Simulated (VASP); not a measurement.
# CeSi2Mo2C (P4/mmm) in VASP: relaxation of cell and atoms with PBEsol+U

Aim: the relaxation of cell and atoms of CeSi2Mo2C with PBEsol+U.

Program: VASP 6.6.1. These are calculated values, not measurements. Logs are shortened: lines on timing, memory, paths and dates and some standing lists are left out, and cuts for length are marked.

## Step 1: The cell of the first run

Symmetry: P4/mmm, No. 123, tetragonal system. The conventional cell has a = 4.218 Å, b = 4.218 Å, c = 5.363 Å, α = 90.00°, β = 90.00°, γ = 90.00°. Within 3.5 Å of Ce (site symmetry 4/mmm) lie 2 C at 2.68 Å and 8 Si at 3.21 Å and 8 Mo at 3.41 Å. Within 3.4 Å of Si (site symmetry 4mm) lie 2 Si at 2.37 to 2.99 Å and 4 Mo at 2.59 Å and 4 Ce at 3.21 Å and 4 C at 3.34 Å. Mo (site symmetry mmm) has 2 C at 2.11 Å and 4 Si at 2.59 Å within 2.8 Å. C (site symmetry 4/mmm) has 4 Mo at 2.11 Å and 2 Ce at 2.68 Å within 2.8 Å.

## Step 2: Relaxation of cell and atoms, PBEsol+U, collinear spin, ferromagnetic start

Input file INCAR:

```
SYSTEM = CeSi2Mo2C
  ALGO = Normal
  EDIFF = 1E-6
  EDIFFG = -0.005
  ENCUT = 600
  GGA = PS
  IBRION = 2
  ISIF = 3
  ISMEAR = 0
  ISPIN = 2
  KPAR = 4
  LASPH = .TRUE.
  LCHARG = .FALSE.
  LDAU = .TRUE.
  LDAUJ = 0 0 0 0
  LDAUL = 3 -1 2 -1
  LDAUPRINT = 1
  LDAUTYPE = 2
  LDAUU = 2.5 0 2.2 0
  LMAXMIX = 6
  LORBIT = 11
  LREAL = .FALSE.
  LWAVE = .FALSE.
  MAGMOM = 1 0 0 0 0 0
  NELM = 150
  NSW = 80
  PREC = Accurate
  SIGMA = 0.1
```

Input file KPOINTS:

```
k-points
0
G
  8 8 6
  0 0 0
```

Input file POSCAR:

```
CeSi2Mo2C
1.0
    4.2175555450      0.0000000000      0.0000000000
    0.0000000000      4.2175555450      0.0000000000
    0.0000000000      0.0000000000      5.3630902700
Ce Si Mo C
1 2 2 1
Direct
    0.0000000000      0.0000000000      0.5000000000
    0.5000000000      0.5000000000      0.7211725600
    0.5000000000      0.5000000000      0.2788274400
    0.5000000000      0.0000000000      0.0000000000
    0.0000000000      0.5000000000      0.0000000000
    0.0000000000      0.0000000000      0.0000000000
```

Potentials or basis: VASP PAW PBE potentials, release 64 (Ce, Si, Mo_sv, C).

The run is started by

```
$ cat potpaw_PBE.64/Ce/POTCAR potpaw_PBE.64/Si/POTCAR potpaw_PBE.64/Mo_sv/POTCAR potpaw_PBE.64/C/POTCAR > POTCAR
$ mpirun -np 4 vasp_std > vasp.out
```

OUTCAR:

```text
SYSTEM = CeSi2Mo2C
   EDIFF = 1E-6
   EDIFFG = -0.005
   ENCUT = 600
   GGA = PS
   IBRION = 2
   ISIF = 3
   ISMEAR = 0
   ISPIN = 2
   LASPH = .TRUE.
   LORBIT = 11
   LREAL = .FALSE.
   NELM = 150
   NSW = 80
   PREC = Accurate

 ion  position               nearest neighbor table
   1  0.000  0.000  0.500-
   2  0.500  0.500  0.721-   3 2.37   4 2.59   5 2.59   4 2.59   5 2.59   3 2.99
   3  0.500  0.500  0.279-   2 2.37   4 2.59   5 2.59   4 2.59   5 2.59   2 2.99
   4  0.500  0.000  0.000-   6 2.11   6 2.11   2 2.59   2 2.59   3 2.59   3 2.59   5 2.98   5 2.98
                             5 2.98   5 2.98
   5  0.000  0.500  0.000-   6 2.11   6 2.11   2 2.59   3 2.59   2 2.59   3 2.59   4 2.98   4 2.98
                             4 2.98   4 2.98
   6  0.000  0.000  0.000-   4 2.11   5 2.11   5 2.11   4 2.11

  LATTYP: Found a simple tetragonal cell.
 ALAT       =     4.2175555450
 C/A-ratio  =     1.2716110583

  Lattice vectors:

 A1 = (   4.2175555450,   0.0000000000,   0.0000000000)
 A2 = (   0.0000000000,   4.2175555450,   0.0000000000)
 A3 = (   0.0000000000,   0.0000000000,   5.3630902700)

Analysis of symmetry for initial positions (statically):
=====================================================================
 Subroutine PRICEL returns:
 Original cell was already a primitive cell.

 Routine SETGRP: Setting up the symmetry group for a
 simple tetragonal supercell.

 Subroutine GETGRP returns: Found 16 space group operations
 (whereof 16 operations were pure point group operations)
 out of a pool of 16 trial point group operations.

The static configuration has the point symmetry D_4h.

Analysis of symmetry for dynamics (positions and initial velocities):
=====================================================================
 Subroutine PRICEL returns:
 Original cell was already a primitive cell.

 Routine SETGRP: Setting up the symmetry group for a
 simple tetragonal supercell.

 Subroutine GETGRP returns: Found 16 space group operations
 (whereof 16 operations were pure point group operations)
 out of a pool of 16 trial point group operations.

The dynamic configuration has the point symmetry D_4h.

Analysis of structural, dynamic, and magnetic symmetry:
=====================================================================
 Subroutine PRICEL returns:
 Original cell was already a primitive cell.

 Routine SETGRP: Setting up the symmetry group for a
 simple tetragonal supercell.

 Subroutine GETGRP returns: Found 16 space group operations
 (whereof 16 operations were pure point group operations)
 out of a pool of 16 trial point group operations.

The overall configuration has the point symmetry D_4h.

 Subroutine INISYM returns: Found 16 space group operations
 (whereof 16 operations are pure point group operations),
 and found     1 'primitive' translations

----------------------------------------------------------------------------------------

                                     Primitive cell

  volume of cell :      95.3974

  direct lattice vectors                    reciprocal lattice vectors
     4.217555545  0.000000000  0.000000000     0.237104168  0.000000000  0.000000000
     0.000000000  4.217555545  0.000000000     0.000000000  0.237104168  0.000000000
     0.000000000  0.000000000  5.363090270     0.000000000  0.000000000  0.186459662

  length of vectors
     4.217555545  4.217555545  5.363090270     0.237104168  0.237104168  0.186459662

  position of ions in fractional coordinates (direct lattice)
     0.000000000  0.000000000  0.500000000
     0.500000000  0.500000000  0.721172560
     0.500000000  0.500000000  0.278827440
     0.500000000  0.000000000  0.000000000
     0.000000000  0.500000000  0.000000000
     0.000000000  0.000000000  0.000000000

  ion indices of the primitive-cell ions
   primitive index   ion index
                 1           1
                 2           2
                 3           3
                 4           4
                 5           5
                 6           6

----------------------------------------------------------------------------------------

 KPOINTS: k-points

Automatic generation of k-mesh.
 Grid dimensions read from file:
 generate k-points for:    8    8    6

 Generating k-lattice:

  Cartesian coordinates                     Fractional coordinates (reciprocal lattice)
     0.029638021  0.000000000  0.000000000     0.125000000  0.000000000  0.000000000
     0.000000000  0.029638021  0.000000000     0.000000000  0.125000000  0.000000000
     0.000000000  0.000000000  0.031076610     0.000000000  0.000000000  0.166666667

  Length of vectors
     0.029638021  0.029638021  0.031076610

  Shift w.r.t. Gamma in fractional coordinates (k-lattice)
     0.000000000  0.000000000  0.000000000

 Subroutine IBZKPT returns following result:
 ===========================================

 Found     60 irreducible k-points:

 Following reciprocal coordinates:
            Coordinates               Weight
  0.000000  0.000000  0.000000      1.000000
  0.125000  0.000000  0.000000      4.000000
  0.250000  0.000000  0.000000      4.000000
  0.375000  0.000000  0.000000      4.000000
  0.500000  0.000000  0.000000      2.000000
  0.125000  0.125000  0.000000      4.000000
[... 16 lines left out ...]
  0.375000  0.125000  0.166667     16.000000
  0.500000  0.125000  0.166667      8.000000
 [... further k-points ...]
   k-points           NKPTS =     60   k-points in BZ     NKDIM =     60   number of bands    NBANDS=     32
   number of dos      NEDOS =    301   number of ions     NIONS =      6
   total plane-waves  NPLWV =  62208
   dimension x,y,z NGX =    36 NGY =   36 NGZ =   48
   dimension x,y,z NGXF=    72 NGYF=   72 NGZF=   96
   ions per type =               1   2   2   1
   NGX,Y,Z   is equivalent  to a cutoff of  14.19, 14.19, 14.88 a.u.
   NGXF,Y,Z  is equivalent  to a cutoff of  28.38, 28.38, 29.76 a.u.
 SYSTEM =  CeSi2Mo2C
   PREC   = accura    normal or accurate (medium, high low for compatibility)
   ISTART =      0    job   : 0-new  1-cont  2-samecut
   ICHARG =      2    charge: 1-file 2-atom 10-const
   ISPIN  =      2    spin polarized calculation?
   LNONCOLLINEAR =      F non collinear calculations
   LSORBIT =      F    spin-orbit coupling
   LASPH  =      T    aspherical Exc in radial PAW
   ENCUT  =  600.0 eV  44.10 Ry    6.64 a.u.   8.42  8.42 10.71*2*pi/ulx,y,z
   NELM   =    150;   NELMIN=  2; NELMDL= -5     # of ELM steps
   EDIFF  = 0.1E-05   stopping-criterion for ELM
   LREAL  =      F    real-space projection
   EDIFFG = -.5E-02   stopping-criterion for IOM
   NSW    =     80    number of steps for IOM
   IBRION =      2    ionic relax: 0-MD 1-quasi-New 2-CG
   NFREE  =      1    steps in history (QN), initial steepest desc. (CG)
   ISIF   =      3    stress and relaxation
   ISYM   =      2    0-nonsym 1-usesym 2-fastsym
   POTIM  = 0.5000    time-step for ionic-motion
   TEBEG  =    0.0;   TEEND  =   0.0 temperature during run
   PSTRESS=    0.0 pullay stress
   NELECT =      52.0000    total number of electrons
   NUPDOWN=      -1.0000    fix difference up-down
   EMIN   =  10.00;   EMAX   =-10.00  energy-range for DOS
   EFERMI =   0.00;   METHOD = LEGACY
   ISMEAR =     0;   SIGMA  =   0.10  broadening in eV -4-tet -1-fermi 0-gaus
   EFERMI_NEDOS =   21; number of points for ismear=-14 and -15
   IALGO  =     38    algorithm
   IMIX   =      4    mixing-type and parameters
     AMIX     =   0.40;   BMIX     =  1.00
     AMIX_MAG =   1.60;   BMIX_MAG =  1.00
  volume/ion in A,a.u.               =      15.90       107.30
  Fermi-wavevector in a.u.,A,eV,Ry     =   1.337305  2.527139 24.332439  1.788384
  Thomas-Fermi vector in A             =   2.465864
   LORBIT       =     11    0 simple, 1 ext, 2 COOP (PROOUT), +10 PAW based schemes
 LDA+U is selected, type is set to LDAUTYPE =  2
   angular momentum for each species LDAUL =     3   -1    2   -1
   U (eV)           for each species LDAUU =   2.5  0.0  2.2  0.0
   J (eV)           for each species LDAUJ =   0.0  0.0  0.0  0.0
   GGA     = PS    functional components
   LHFCALC =     F    Hartree Fock is set to
   AEXX    =    0.0000 exact exchange contribution
   IVDW    =     0    specifies the selected vdW correction
   LEPSILON=     F    determine dielectric tensor
   LRPA    =     F    only Hartree local field effects (RPA)
 conjugate gradient relaxation of ions
 spin polarized calculation
 Gauss-broadening in eV      SIGMA  =   0.10
  energy-cutoff  :      600.00
  volume of cell :       95.40
 maximum number of plane-waves:      3209
 NGX is ok and might be reduce to    36
   NGX = 17   NGY = 17   NGZ = 21

--------------------------------------- Ionic step        1  -------------------------------------------

 number of electron      52.0000003 magnetization      -0.0000208

 number of electron      52.0000003 magnetization       0.0046035

 Free energy of the ion-electron system (eV)
  ---------------------------------------------------
  ext. energy  EPLUGINS =         0.00000000
  ---------------------------------------------------
  free energy    TOTEN  =       -48.27290087 eV

  energy without entropy =      -48.25343773  energy(sigma->0) =      -48.26316930

------------------------ aborting loop because EDIFF is reached ----------------------------------------

  FORCE on cell =-STRESS in cart. coord.  units (eV):
  Direction    XX          YY          ZZ          XY          YZ          ZX
  --------------------------------------------------------------------------------------
  -------------------------------------------------------------------------------------
  Total       -2.3047597     -2.3047597     -2.6450878      0.0000000      0.0000000      0.0000000
  in kB      -38.7078901    -38.7078901    -44.4236208      0.0000000      0.0000000      0.0000000
  external PRESSURE =     -40.6131337 kB  Pullay stress =       0.0000000 kB
[... 329 lines left out ...]
  o =  0.3486  v =  0.0000  0.0000  0.0000  0.0000  0.0000  0.0000 -0.0000  0.0000  1.0000  0.0000      0.0000  0.0000  0.0000  0.0000  0.0000  0.0000  0.0000  0.0000  0.0000  0.0000
  o =  0.3486  v =  0.0000  0.0000  0.0000  1.0000  0.0000  0.0000  0.0000  0.0000  0.0000  0.0000      0.0000  0.0000  0.0000  0.0000  0.0000  0.0000  0.0000  0.0000  0.0000  0.0000
  o =  0.3579  v =  0.0000  0.0000  0.0000  0.0000  0.0000  0.0000 -1.0000  0.0000 -0.0000  0.0000      0.0000  0.0000  0.0000  0.0000  0.0000  0.0000  0.0000  0.0000  0.0000  0.0000
  o =  0.3579  v =  0.0000 -1.0000  0.0000  0.0000  0.0000  0.0000  0.0000  0.0000  0.0000  0.0000      0.0000  0.0000  0.0000  0.0000  0.0000  0.0000  0.0000  0.0000  0.0000  0.0000
  o =  0.3684  v =  1.0000  0.0000  0.0000  0.0000  0.0000  0.0000  0.0000  0.0000  0.0000  0.0000      0.0000  0.0000  0.0000  0.0000  0.0000  0.0000  0.0000  0.0000  0.0000  0.0000
  o =  0.3684  v =  0.0000  0.0000  0.0000  0.0000  0.0000  1.0000  0.0000  0.0000  0.0000  0.0000      0.0000  0.0000  0.0000  0.0000  0.0000  0.0000  0.0000  0.0000  0.0000  0.0000
  o =  0.4389  v =  0.0000  0.0000  0.0000  0.0000  0.0000  0.0000  0.0000  0.8073 -0.0000  0.5902      0.0000  0.0000  0.0000  0.0000  0.0000  0.0000  0.0000  0.0000  0.0000  0.0000
  o =  0.4389  v =  0.0000  0.0000  0.8073 -0.0000  0.5902  0.0000  0.0000  0.0000  0.0000  0.0000      0.0000  0.0000  0.0000  0.0000  0.0000  0.0000  0.0000  0.0000  0.0000  0.0000
  o =  0.5328  v =  0.0000  0.0000  0.0000  0.0000  0.0000  0.0000  0.0000 -0.5902 -0.0000  0.8073      0.0000  0.0000  0.0000  0.0000  0.0000  0.0000  0.0000  0.0000  0.0000  0.0000
  o =  0.5328  v =  0.0000 -0.0000 -0.5902 -0.0000  0.8073  0.0000  0.0000  0.0000  0.0000  0.0000      0.0000  0.0000  0.0000  0.0000  0.0000  0.0000  0.0000  0.0000  0.0000  0.0000

--------------------------------------- Ionic step        7  -------------------------------------------

 number of electron      51.9999999 magnetization       0.0000026

 Free energy of the ion-electron system (eV)
  ---------------------------------------------------
  ext. energy  EPLUGINS =         0.00000000
  ---------------------------------------------------
  free energy    TOTEN  =       -48.30312981 eV

  energy without entropy =      -48.28480017  energy(sigma->0) =      -48.29396499

 E-fermi :  10.4454     XC(G=0): -12.1224

 val. band max:       10.4441308063   @ k =   0.1250   0.1250   0.1667
 cond. band min:      10.4553281300   @ k =   0.2500   0.1250   0.5000
 fundamental gap:      0.0111973237
 Fermi energy:        10.4454461185

 spin component 1

 k-point     1 :       0.0000    0.0000    0.0000
  band No.  band energies     occupation
      1     -50.6385      1.00000
      2     -50.5431      1.00000
      3     -25.0614      1.00000
      4     -25.0614      1.00000
      5     -24.7968      1.00000
      6     -24.6776      1.00000
[... 1708 lines left out ...]
  FREE ENERGIE OF THE ION-ELECTRON SYSTEM (eV)
  ---------------------------------------------------
  free  energy   TOTEN  =       -48.3031298078 eV

  energy  without entropy=      -48.2848001708  energy(sigma->0) =      -48.29396499

 reached required accuracy - stopping structural energy minimisation

 total charge

# of ion       s       p       d       f       tot
--------------------------------------------------
    1        2.005   5.710   0.965   0.875   9.554
    2        0.755   0.939   0.000   0.000   1.694
    3        0.755   0.939   0.000   0.000   1.694
    4        2.325   6.237   4.035   0.000  12.597
    5        2.325   6.237   4.035   0.000  12.597
    6        0.894   1.496   0.000   0.000   2.390
--------------------------------------------------
tot          9.060  21.558   9.034   0.875  40.527

 magnetization (x)

# of ion       s       p       d       f       tot
--------------------------------------------------
    1       -0.000   0.000  -0.000  -0.000  -0.000
    2       -0.000   0.000   0.000   0.000   0.000
    3       -0.000   0.000   0.000   0.000   0.000
    4        0.000   0.000   0.000   0.000   0.000
    5        0.000   0.000   0.000   0.000   0.000
    6       -0.000  -0.000   0.000   0.000  -0.000
--------------------------------------------------
tot         -0.000   0.000   0.000  -0.000  -0.000
```

Run time: 6.9 min. Hardware: 4 MPI ranks of Intel Xeon 6975P-C (Granite Rapids), shared host; peak memory 0.58 GiB.

Results:

```
Free energy                                           : -48.3031 eV
Relaxed volume                                        : 15.54 Å³/atom
Relaxed cell                                          : a = 4.190 Å, b = 4.190 Å, c = 5.310 Å, α = 90.00°, β = 90.00°, γ = 90.00°
Space group after relaxing (to 0.1 Å)                 : P4/mmm (No. 123)
Energy gained by relaxing                             : 5.0 meV/atom
Ionic steps                                           : 7
Pressure after relaxing                               : 0.0 GPa
Band gap on the k mesh                                : zero (filled and empty bands overlap)
Net moment                                            : 0.00 μB per cell
Valence electrons inside the program's atomic spheres : Ce 9.55; Si 1.69; Mo 12.60; C 2.39
```

Step by step:
```
step  energy change (eV)  largest force (eV/Å)  pressure (GPa)  volume (Å³)
   1              0.0000                0.1638           -4.06        95.40
   2              0.0459                0.2132            7.62        89.94
   3             -0.0283                0.1910            0.12        93.26
   4             -0.0299                0.0377           -0.02        93.22
   5             -0.0301                0.0223           -0.01        93.23
   6             -0.0302                0.0075            0.01        93.22
   7             -0.0302                0.0004            0.01        93.21
```

Final structure:
```
Ce Si Mo C
1.0
     4.18960    0.00000    0.00000
     0.00000    4.18960    0.00000
     0.00000    0.00000    5.31029
Ce Si Mo C
1 2 2 1
Direct
  0.00000 0.00000 0.50000
  0.50000 0.50000 0.71913
  0.50000 0.50000 0.28087
  0.50000 0.00000 0.00000
  0.00000 0.50000 0.00000
  0.00000 0.00000 0.00000
```

Levels at points of the mesh, in eV from the Fermi level:
Spin up:
```
           k point  band 22  band 23  band 24  band 25  band 26  band 27  band 28  band 29  band 30  band 31
(0.00, 0.00, 0.00)    -2.42    -1.41    -1.17    -0.58    -0.58    -0.09    -0.09     0.36     0.61     0.87
(0.50, 0.00, 0.00)    -2.86    -1.97    -1.39    -1.00    -0.33    -0.26     0.44     0.50     0.56     0.64
(0.50, 0.50, 0.00)    -2.05    -2.05    -1.61    -1.61     0.29     0.45     0.45     0.46     0.48     0.61
(0.00, 0.00, 0.50)    -2.74    -0.98    -0.90    -0.38    -0.38     0.49     0.63     0.63     0.67     0.70
(0.50, 0.00, 0.50)    -2.63    -2.48    -2.41    -1.14    -0.92     0.30     0.54     0.61     0.65     0.67
(0.50, 0.50, 0.50)    -2.05    -2.05    -1.79    -1.79     0.42     0.44     0.44     0.48     0.56     0.56
```
Spin down:
```
           k point  band 23  band 24  band 25  band 26  band 27  band 28  band 29  band 30
(0.00, 0.00, 0.00)    -1.41    -1.17    -0.58    -0.58    -0.09    -0.09     0.36     0.61
(0.50, 0.00, 0.00)    -1.97    -1.39    -1.00    -0.33    -0.26     0.44     0.50     0.56
(0.50, 0.50, 0.00)    -2.05    -1.61    -1.61     0.29     0.45     0.45     0.46     0.48
(0.00, 0.00, 0.50)    -0.98    -0.90    -0.38    -0.38     0.49     0.63     0.63     0.67
(0.50, 0.00, 0.50)    -2.48    -2.41    -1.14    -0.92     0.30     0.54     0.61     0.65
(0.50, 0.50, 0.50)    -2.05    -1.79    -1.79     0.42     0.44     0.44     0.48     0.56
```

Eigenvalues of the final occupation matrices:
```tsv
site	spin	trace	eigenvalues
site 1 f	1	0.44	0.03 0.03 0.03 0.07 0.09 0.09 0.10
site 1 f	2	0.44	0.03 0.03 0.03 0.07 0.09 0.09 0.10
site 4 d	1	2.05	0.35 0.36 0.37 0.44 0.53
site 4 d	2	2.05	0.35 0.36 0.37 0.44 0.53
site 5 d	1	2.05	0.35 0.36 0.37 0.44 0.53
site 5 d	2	2.05	0.35 0.36 0.37 0.44 0.53
```

Caveat: the magnetic or orbital state may not be the lowest; the moments typed at the start vanished in this run; the PAW data sets were made with another functional, which shifts forces and pressure a little; spin-orbit coupling is left out, which moves the levels of the heavy elements. The state reached can hang on the start; a lower one may exist.
